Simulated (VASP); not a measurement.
# Te2Pd (Merenskyite): input slips in a relaxation and what they do

Aim: see how common mistakes in a VASP relaxation show up, on Te2Pd (Merenskyite). The starting structure is a measured crystal structure from the Crystallography Open Database.

Method: Kohn-Sham DFT with plane waves and PAW; PBEsol, in VASP 6.6.1.

The database entry behind the starting cell has ideal inner coordinates that were not refined, so it need not match the best structure at ambient conditions.

### Step 1. The starting structure

The structure is trigonal, space group P-3m1 (No. 164). Conventional cell: a = 4.037 Å, b = 4.037 Å, c = 5.126 Å, α = 90.00°, β = 90.00°, γ = 120.00°. Nearest to Te lie 3 Pd at 2.66 Å. Pd has 6 Te at 2.66 Å nearest. Farther neighbours and most contacts between anions are not listed.

### Step 2. Reference relaxation

Contents of INCAR:

```
SYSTEM = Te2Pd
PREC = Accurate
ENCUT = 450
EDIFF = 1E-06
NELM = 100
ISMEAR = 1
SIGMA = 0.1
LREAL = .FALSE.
ALGO = Normal
GGA = PS
NBANDS = 17
LORBIT = 11
LWAVE = .FALSE.
LCHARG = .FALSE.
KPAR = 2
IBRION = 2
NSW = 50
ISIF = 3
EDIFFG = -0.01
```

Contents of POSCAR:

```
Te2Pd
1.0
    4.0365000000      0.0000000000      0.0000000000
   -2.0182500000      3.4957115424      0.0000000000
    0.0000000000      0.0000000000      5.1262000000
Te Pd
2 1
Direct
    0.6666666667      0.3333333333      0.7500000000
    0.3333333333      0.6666666667      0.2500000000
    0.0000000000      0.0000000000      0.0000000000
```

Contents of KPOINTS:

```
Automatic mesh
0
Gamma
8 8 6
0 0 0
```

Potentials, in the order of the species: Te and Pd (PBE family, release 64).

Launch:

```console
mpirun -np 2 vasp_std
```

The program printed:

```text
[banner, memory and clock lines left out]
running    2 mpi-ranks, on    1 nodes
 distrk:  each k-point on    1 cores,    2 groups
 distr:  one band on    1 cores,    1 groups

 POSCAR found type information on POSCAR TePd
 POSCAR found :  2 types and       3 ions
|                                                                             |
|               ----> ADVICE to this user running VASP <----                  |
|                                                                             |
|     You enforced a specific xc type in the INCAR file but a different       |
|     [... a line on the potential file left out ...]
|     I HOPE YOU KNOW WHAT YOU ARE DOING!                                     |
|                                                                             |

 LDA part: xc-table for (Slater+PW92), standard interpolation
 POSCAR, INCAR and KPOINTS ok, starting setup
 FFT: planning ... GRIDC
 FFT: planning ... GRID_SOFT
 FFT: planning ... GRID
 WAVECAR not read
 entering main loop
       N       E                     dE             d eps       ncg     rms          rms(c)
DAV:   1     0.975670633679E+02    0.97567E+02   -0.84856E+03  1700   0.976E+02
DAV:   2    -0.105644689548E+02   -0.10813E+03   -0.10540E+03  2144   0.200E+02
DAV:   3    -0.143587002435E+02   -0.37942E+01   -0.37612E+01  1994   0.388E+01
DAV:   4    -0.144134157385E+02   -0.54715E-01   -0.54705E-01  2320   0.491E+00
DAV:   5    -0.144143230644E+02   -0.90733E-03   -0.90730E-03  2129   0.534E-01    0.127E+01
DAV:   6    -0.142163778823E+02    0.19795E+00   -0.21592E+00  1786   0.147E+01    0.802E+00
DAV:   7    -0.141052154165E+02    0.11116E+00   -0.74118E-01  1755   0.100E+01    0.392E+00
DAV:   8    -0.140640492151E+02    0.41166E-01   -0.12453E-01  1866   0.347E+00    0.860E-01
DAV:   9    -0.140633138800E+02    0.73534E-03   -0.63766E-03  2005   0.623E-01    0.488E-01
DAV:  10    -0.140631137530E+02    0.20013E-03   -0.11923E-03  1888   0.226E-01    0.770E-02
DAV:  11    -0.140630879521E+02    0.25801E-04   -0.19561E-04  1896   0.949E-02    0.268E-02
DAV:  12    -0.140630880030E+02   -0.50896E-07   -0.11528E-05  2116   0.226E-02    0.204E-02
DAV:  13    -0.140630883898E+02   -0.38683E-06   -0.20025E-06  1409   0.119E-02
   1 F= -.14063088E+02 E0= -.14062927E+02  d E =-.140631E+02
[... from here on, the cycles between the ionic steps are left out ...]
   2 F= -.14068377E+02 E0= -.14068102E+02  d E =-.528835E-02
   3 F= -.14091501E+02 E0= -.14091274E+02  d E =-.284127E-01
   4 F= -.14108019E+02 E0= -.14107657E+02  d E =-.165182E-01
   5 F= -.14123982E+02 E0= -.14123550E+02  d E =-.324812E-01
   6 F= -.14125276E+02 E0= -.14124927E+02  d E =-.337749E-01
   7 F= -.14125273E+02 E0= -.14124915E+02  d E =-.337719E-01
   8 F= -.14125754E+02 E0= -.14125443E+02  d E =-.480547E-03
   9 F= -.14125764E+02 E0= -.14125463E+02  d E =-.490863E-03
  10 F= -.14125986E+02 E0= -.14125732E+02  d E =-.221876E-03
  11 F= -.14125990E+02 E0= -.14125731E+02  d E =-.225786E-03
  12 F= -.14125990E+02 E0= -.14125731E+02  d E =-.226411E-03
 curvature:  -0.76 expect dE=-0.199E-04 dE for cont linesearch -0.274E-05
 ZBRENT: accuracy reached
 trial: gam=-0.11518 g(F)=  0.220E-04 g(S)=  0.432E-05 ort = 0.658E-04 (trialstep = 0.841E+00)
 search vector abs. value=  0.270E-04
 bond charge predicted
       N       E                     dE             d eps       ncg     rms          rms(c)
DAV:   1    -0.141260053746E+02   -0.14597E-04   -0.69831E-04  1774   0.166E-01    0.193E-02
DAV:   2    -0.141260038038E+02    0.15709E-05   -0.22830E-05  1832   0.367E-02    0.897E-03
DAV:   3    -0.141260029154E+02    0.88836E-06   -0.19842E-06  1570   0.142E-02
  13 F= -.14126003E+02 E0= -.14125745E+02  d E =-.126498E-04
 trial-energy change:   -0.000013  1 .order   -0.000013   -0.000016   -0.000011
 step:   2.6870(harm=  2.6870)  dis= 0.00189  next Energy=   -14.126015 (dE=-0.251E-04)
 reached required accuracy - stopping structural energy minimisation
```

Wall time 5.9 min (2 MPI ranks of AMD EPYC 7R43, shared host); peak memory 0.35 GiB.

Lines that name or quote the potential files are left out of all logs, and their timing lines are given in words.

Parts of OUTCAR (step 2):

```text
ion  position               nearest neighbor table
   1  0.667  0.333  0.750-   3 2.66   3 2.66   3 2.66   2 3.46   2 3.46   2 3.46   2 3.46   2 3.46
                             2 3.46
   2  0.333  0.667  0.250-   3 2.66   3 2.66   3 2.66   1 3.46   1 3.46   1 3.46   1 3.46   1 3.46
                             1 3.46
   3  0.000  0.000  0.000-   1 2.66   2 2.66   1 2.66   2 2.66   1 2.66   2 2.66

  LATTYP: Found a hexagonal cell.
 ALAT       =     4.0365000000
 C/A-ratio  =     1.2699616004

 Subroutine GETGRP returns: Found 12 space group operations
 (whereof 12 operations were pure point group operations)

The static configuration has the point symmetry D_3d.

 Found     50 irreducible k-points:

   k-points           NKPTS =     50   k-points in BZ     NKDIM =     50   number of bands    NBANDS=     17

   dimension x,y,z NGX =    28 NGY =   28 NGZ =   36
   dimension x,y,z NGXF=    56 NGYF=   56 NGZF=   72

   ENCUT  =  450.0 eV  33.07 Ry    5.75 a.u.   6.98  6.98  8.87*2*pi/ulx,y,z

   NELECT =      22.0000    total number of electrons

 k-points in reciprocal lattice and weights: Automatic mesh
   0.00000000  0.00000000  0.00000000       0.003
   0.12500000  0.00000000  0.00000000       0.016
   0.25000000  0.00000000  0.00000000       0.016
   0.37500000  0.00000000  0.00000000       0.016
   0.50000000  0.00000000  0.00000000       0.008
   0.12500000  0.12500000  0.00000000       0.016
   0.25000000  0.12500000  0.00000000       0.031
   0.37500000  0.12500000  0.00000000       0.031
   0.25000000  0.25000000  0.00000000       0.016
[...]
0.25000000  0.25000000  0.50000000       0.016
   0.37500000  0.25000000  0.50000000       0.016

 average (electrostatic) potential at core
       1 -86.3655       2 -86.3655       3 -72.7700

 E-fermi :   8.4133

 k-point     1 :       0.0000    0.0000    0.0000
  band No.  band energies     occupation
    ...
      6       4.9843      2.00000
      7       4.9843      2.00000
      8       6.0590      2.00000
      9       8.3262      2.01215
     10       8.3262      2.01215
     11       8.9879     -0.00000
     12       8.9879     -0.00000
     13      10.3589     -0.00000
     14      11.3154      0.00000
     15      13.5471      0.00000
    ...

 k-point     2 :       0.1250    0.0000    0.0000
  band No.  band energies     occupation
    ...
      6       4.8701      2.00000
      7       4.9277      2.00000
      8       5.9466      2.00000
      9       7.0772      2.00000
     10       7.5843      2.00000
     11       8.5754     -0.04424
     12       9.6523     -0.00000
     13      10.5594      0.00000
     14      12.1413      0.00000
     15      13.9577      0.00000
    ...

 k-point     3 :       0.2500    0.0000    0.0000
  band No.  band energies     occupation
    ...
      7       4.8224      2.00000
      8       5.4679      2.00000
      9       6.1886      2.00000
     10       6.6448      2.00000
     11       7.5605      2.00000
     12       9.9921     -0.00000
     13      10.3421     -0.00000
     14      12.5807      0.00000
     15      14.5675      0.00000
     16      15.2209      0.00000
    ...

  Total        0.0283676      0.0283676      0.0232257      0.0000000      0.0000000      0.0000000
  in kB        0.6362607      0.6362607      0.5209321      0.0000000      0.0000000      0.0000000
  external PRESSURE =       0.5978178 kB  Pullay stress =       0.0000000 kB

  energy-cutoff  :      450.00
  volume of cell :       71.43
      direct lattice vectors                 reciprocal lattice vectors
     4.041778562  0.000000000 -0.000000000     0.247415831  0.142845596  0.000000000
    -2.020889281  3.500282911  0.000000000    -0.000000000  0.285691193 -0.000000000
    -0.000000000  0.000000000  5.049194300     0.000000000 -0.000000000  0.198051400

 POSITION                                       TOTAL-FORCE (eV/Angst)
 -----------------------------------------------------------------------------------
      2.02089      1.16676      3.69786        -0.000000      0.000000      0.009491
     -0.00000      2.33352      1.35134         0.000000     -0.000000     -0.009491
      0.00000      0.00000      0.00000        -0.000000     -0.000000     -0.000000
 -----------------------------------------------------------------------------------
    total drift:                                0.000000     -0.000000     -0.000000

  FREE ENERGIE OF THE ION-ELECTRON SYSTEM (eV)
  ---------------------------------------------------
  free  energy   TOTEN  =       -14.1260029154 eV

  energy  without entropy=      -14.1252306093  energy(sigma->0) =      -14.12574548

 reached required accuracy - stopping structural energy minimisation

 total charge
# of ion       s       p       d       tot
------------------------------------------
    1        1.405   1.842   0.065   3.311
    2        1.405   1.842   0.065   3.311
    3        0.478   0.570   8.526   9.573
--------------------------------------------------
tot          3.287   4.254   8.655  16.196

[... 3 further parts left out ...]
```

CONTCAR:

```
Te2Pd
   1.00000000000000
     4.0417785615095214    0.0000000000000000   -0.0000000000000000
    -2.0208892807547607    3.5002829107627482    0.0000000000000002
    -0.0000000000000000    0.0000000000000000    5.0491942998544026
  Te              Pd
     2     1
Direct
     0.6666666667000030    0.3333333332999970    0.7323654634464911
     0.3333333332999970    0.6666666667000030    0.2676345365535089
     0.0000000000000000    0.0000000000000000    0.0000000000000000
```

Logs of long relaxations may skip ionic steps without a mark.

The run shows no gap at this level; if that holds and bands cross the Fermi level widely, this k-mesh is coarse for it. The PAW data sets were made with PBE, which is usual practice but a small mismatch for other functionals. The run keeps the 12 symmetry operations of its start, so it cannot find a distortion of lower symmetry.

The reference relaxation ends at 23.811 Å³ an atom. Pressures at 0.985 and 1.015 times this volume, from two more relaxations that aren't shown, give a bulk modulus of 67.0 GPa.

### Step 3. Relaxation with a smearing far too wide

A slip made on purpose: a smearing far too wide. Against step 2 the input has ISMEAR = 0 and SIGMA = 2 (also changed: NELM).

Edit INCAR of step 2 so:

```diff
@@ -4,5 +4,5 @@
 EDIFF = 1E-06
-NELM = 100
-ISMEAR = 1
-SIGMA = 0.1
+NELM = 60
+ISMEAR = 0
+SIGMA = 2
 LREAL = .FALSE.
```

POSCAR is that of step 2.

KPOINTS is that of step 2.

Launch:

```console
mpirun -np 2 vasp_std
```

The program printed:

```text
[banner, memory and clock lines left out]
running    2 mpi-ranks, on    1 nodes
[...]
[... a notice as in an earlier step ...]

 LDA part: xc-table for (Slater+PW92), standard interpolation
 POSCAR, INCAR and KPOINTS ok, starting setup
[...]
entering main loop
       N       E                     dE             d eps       ncg     rms          rms(c)
DAV:   1     0.963827615276E+02    0.96383E+02   -0.84856E+03  1700   0.976E+02
DAV:   2    -0.119637002980E+02   -0.10835E+03   -0.10537E+03  2144   0.200E+02
DAV:   3    -0.158441445478E+02   -0.38804E+01   -0.38238E+01  1994   0.390E+01
DAV:   4    -0.159011711799E+02   -0.57027E-01   -0.56996E-01  2320   0.497E+00
[...]
DAV:  11    -0.155876744365E+02    0.12379E-04   -0.14833E-04  1843   0.848E-02    0.270E-02
DAV:  12    -0.155876767615E+02   -0.23251E-05   -0.86282E-06  2180   0.198E-02    0.179E-02
DAV:  13    -0.155876768341E+02   -0.72554E-07   -0.10066E-06  1366   0.781E-03
   1 F= -.15587677E+02 E0= -.13961499E+02  d E =-.155877E+02
[... from here on, the cycles between the ionic steps are left out ...]
   2 F= -.15655746E+02 E0= -.13627322E+02  d E =-.680693E-01
   3 F= -.15741132E+02 E0= -.13900676E+02  d E =-.153455E+00
   4 F= -.15741137E+02 E0= -.13904910E+02  d E =-.153461E+00
   5 F= -.15750943E+02 E0= -.13917386E+02  d E =-.980537E-02
   6 F= -.15767831E+02 E0= -.13939214E+02  d E =-.266939E-01
   7 F= -.15769094E+02 E0= -.13941587E+02  d E =-.279565E-01
   8 F= -.15769095E+02 E0= -.13941506E+02  d E =-.279574E-01
   9 F= -.15769045E+02 E0= -.13928463E+02  d E =0.497233E-04
  10 F= -.15769178E+02 E0= -.13935897E+02  d E =-.835426E-04
[...]
reached required accuracy - stopping structural energy minimisation
```

It took 5.1 min on 2 MPI ranks; peak memory 0.34 GiB; 10 min of CPU time.

From OUTCAR (step 3):

```text
  Total       -0.0180776     -0.0180776      0.0230005      0.0000000      0.0000000      0.0000000
  in kB       -0.3761929     -0.3761929      0.4786376      0.0000000      0.0000000      0.0000000
  external PRESSURE =      -0.0912494 kB  Pullay stress =       0.0000000 kB

 POSITION                                       TOTAL-FORCE (eV/Angst)
 -----------------------------------------------------------------------------------
      2.02628      1.16988      3.97061         0.000000     -0.000000      0.007646
     -0.00000      2.33975      1.44253        -0.000000      0.000000     -0.007646
      0.00000      0.00000      0.00000         0.000000      0.000000      0.000000
 -----------------------------------------------------------------------------------
    total drift:                               -0.000000      0.000000     -0.000000

  FREE ENERGIE OF THE ION-ELECTRON SYSTEM (eV)
  ---------------------------------------------------
  free  energy   TOTEN  =       -15.7691783522 eV

  energy  without entropy=      -12.1026164101  energy(sigma->0) =      -13.93589738

[... 2 parts as in an earlier step ...]

[... 2 further parts left out ...]
[key lines of the parts left out:]
E-fermi :   7.3695
```

With a smearing far too wide the cell ends at 25.664 Å³ an atom, +7.78 % from the reference, a by +0.3 % and c by +7.2 %; the bulk modulus is 42.6 GPa against 67.0 GPa.

### Step 4. Relaxation with too few ionic steps

A slip made on purpose: too few ionic steps. Against step 2 the input has NSW = 2 (also changed: NELM).

Edit INCAR of step 3 so:

```diff
@@ -5,4 +5,4 @@
 NELM = 60
-ISMEAR = 0
-SIGMA = 2
+ISMEAR = 1
+SIGMA = 0.1
 LREAL = .FALSE.
@@ -16,3 +16,3 @@
 IBRION = 2
-NSW = 50
+NSW = 2
 ISIF = 3
```

POSCAR is that of step 3.

KPOINTS is that of step 3.

Launch:

```console
mpirun -np 2 vasp_std
```

The program printed:

```text
[... set-up lines as in an earlier step ...]
 entering main loop
       N       E                     dE             d eps       ncg     rms          rms(c)
[... 13 cycles as in an earlier step ...]
   1 F= -.14063088E+02 E0= -.14062927E+02  d E =-.140631E+02
[...]
N       E                     dE             d eps       ncg     rms          rms(c)
[... 10 cycles as in an earlier step ...]
   2 F= -.14068377E+02 E0= -.14068102E+02  d E =-.528835E-02
 trial-energy change:   -0.005288  1 .order   -0.010050   -0.113727    0.093627
 step:   0.5140(harm=  0.5485)  dis= 0.01857  next Energy=   -14.091672 (dE=-0.286E-01)
```

Wall time 62 s (2 MPI ranks); peak memory 0.34 GiB.

OUTCAR, selected parts (step 4):

```text
  Total       -1.8577217     -1.8577217     -1.5087577     -0.0000000      0.0000000      0.0000000
  in kB      -39.0524163    -39.0524163    -31.7166095     -0.0000000      0.0000000      0.0000000
  external PRESSURE =     -36.6071474 kB  Pullay stress =       0.0000000 kB

 POSITION                                       TOTAL-FORCE (eV/Angst)
 -----------------------------------------------------------------------------------
      2.05832      1.18837      3.85823        -0.000000     -0.000000      0.002348
     -0.00000      2.37674      1.33487        -0.000000      0.000000     -0.002348
      4.11664      0.00000      0.00000         0.000000      0.000000      0.000000
 -----------------------------------------------------------------------------------
    total drift:                                0.000000     -0.000000     -0.000000

  FREE ENERGIE OF THE ION-ELECTRON SYSTEM (eV)
  ---------------------------------------------------
  free  energy   TOTEN  =       -14.0683767364 eV

  energy  without entropy=      -14.0675537084  energy(sigma->0) =      -14.06810239

[... 1 part as in an earlier step ...]

[... 2 further parts left out ...]
[key lines of the parts left out:]
E-fermi :   7.5094
```

The relaxation used up its 2 ionic steps (NSW) before forces and stress met EDIFFG.

(Continued in part 2 of 2.)

[Lines on the potential files, build, host, timing and source positions are cut from VASP's logs without a mark.]

[Logs are printed without paths, hosts, clocks, repeated set-up lines and the standing remarks that a program may print on its own settings, such as how far it seeks lower states.]

[Hosts, paths, dates, database ids (printed as entryN), source tags and the programs' standing remarks are cut or masked in the printed files.]
